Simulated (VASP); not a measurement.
Wanted: the native input for a VASP 6.6.1 run.

* Task: single point
* Functional: PBEsol
* Potentials or basis: VASP PAW PBE potentials, release 64 (Sr_sv, Hf_pv, O)
* Cutoff: 520 eV
* k mesh: 6 × 6 × 6
* Occupations: gaussian, width 0.02 eV
* Spin: non-collinear spin, zero start, spin-orbit coupling
* Starting moments: [[0.0, 0.0, 0.0], [0.0, 0.0, 0.0], [0.0, 0.0, 0.0], [0.0, 0.0, 0.0], [0.0, 0.0, 0.0]] μB
* Further INCAR settings: ALGO = Fast; EDIFF = 1e-07; NBANDS = 53

The structure of SrHfO3 lies in POSCAR:

```
SrHfO3
1.0
    4.0947100000      0.0000000000      0.0000000000
    0.0000000000      4.0947100000      0.0000000000
    0.0000000000      0.0000000000      4.0947100000
Sr Hf O
1 1 3
Direct
    0.5000000000      0.5000000000      0.5000000000
    0.0000000000      0.0000000000      0.0000000000
    0.0000000000      0.5000000000      0.0000000000
    0.0000000000      0.0000000000      0.5000000000
    0.5000000000      0.0000000000      0.0000000000
```

The cell comes from a database or a generator and needn't be the stable form of this composition.

These files were run (other wordings do the same):

INCAR

```
ALGO = Fast ; EDIFF = 1E-7
ENCUT = 520 ; GGA = PS
GGA_COMPAT = False ; ISIF = 2
ISMEAR = 0 ; LASPH = True
LCHARG = True ; LMAXMIX = 4
LORBIT = 11 ; LREAL = False
LSORBIT = True ; LVHAR = True
LWAVE = False ; MAGMOM = 0 0 0 0 0 0 0 0 0 0 0 0 0 0 0
NBANDS = 53 ; NELM = 60
PREC = Accurate ; SIGMA = 0.02
```

KPOINTS

```
k-points
0
Gamma
  6 6 6
```

Potentials or basis: VASP PAW PBE potentials, release 64 (Sr_sv, Hf_pv, O).

Command:

```console
$ cat potpaw_PBE.64/Sr_sv/POTCAR potpaw_PBE.64/Hf_pv/POTCAR potpaw_PBE.64/O/POTCAR > POTCAR
$ mpirun -np 1 vasp_ncl > vasp.out
```

Results of the run:

* Pressure: 0.2 GPa
* Net moment: 0.00 μB per cell
* Valence electrons inside the program's atomic spheres: Sr 7.92; Hf 8.85; O 5.05

Caveat: the PAW data sets were made with another functional, which shifts forces and pressure a little.

It took 4.2 min on 1 thread of AMD EPYC 7R13 Processor (Zen 3), with other jobs on the host, peak memory 0.32 GiB.
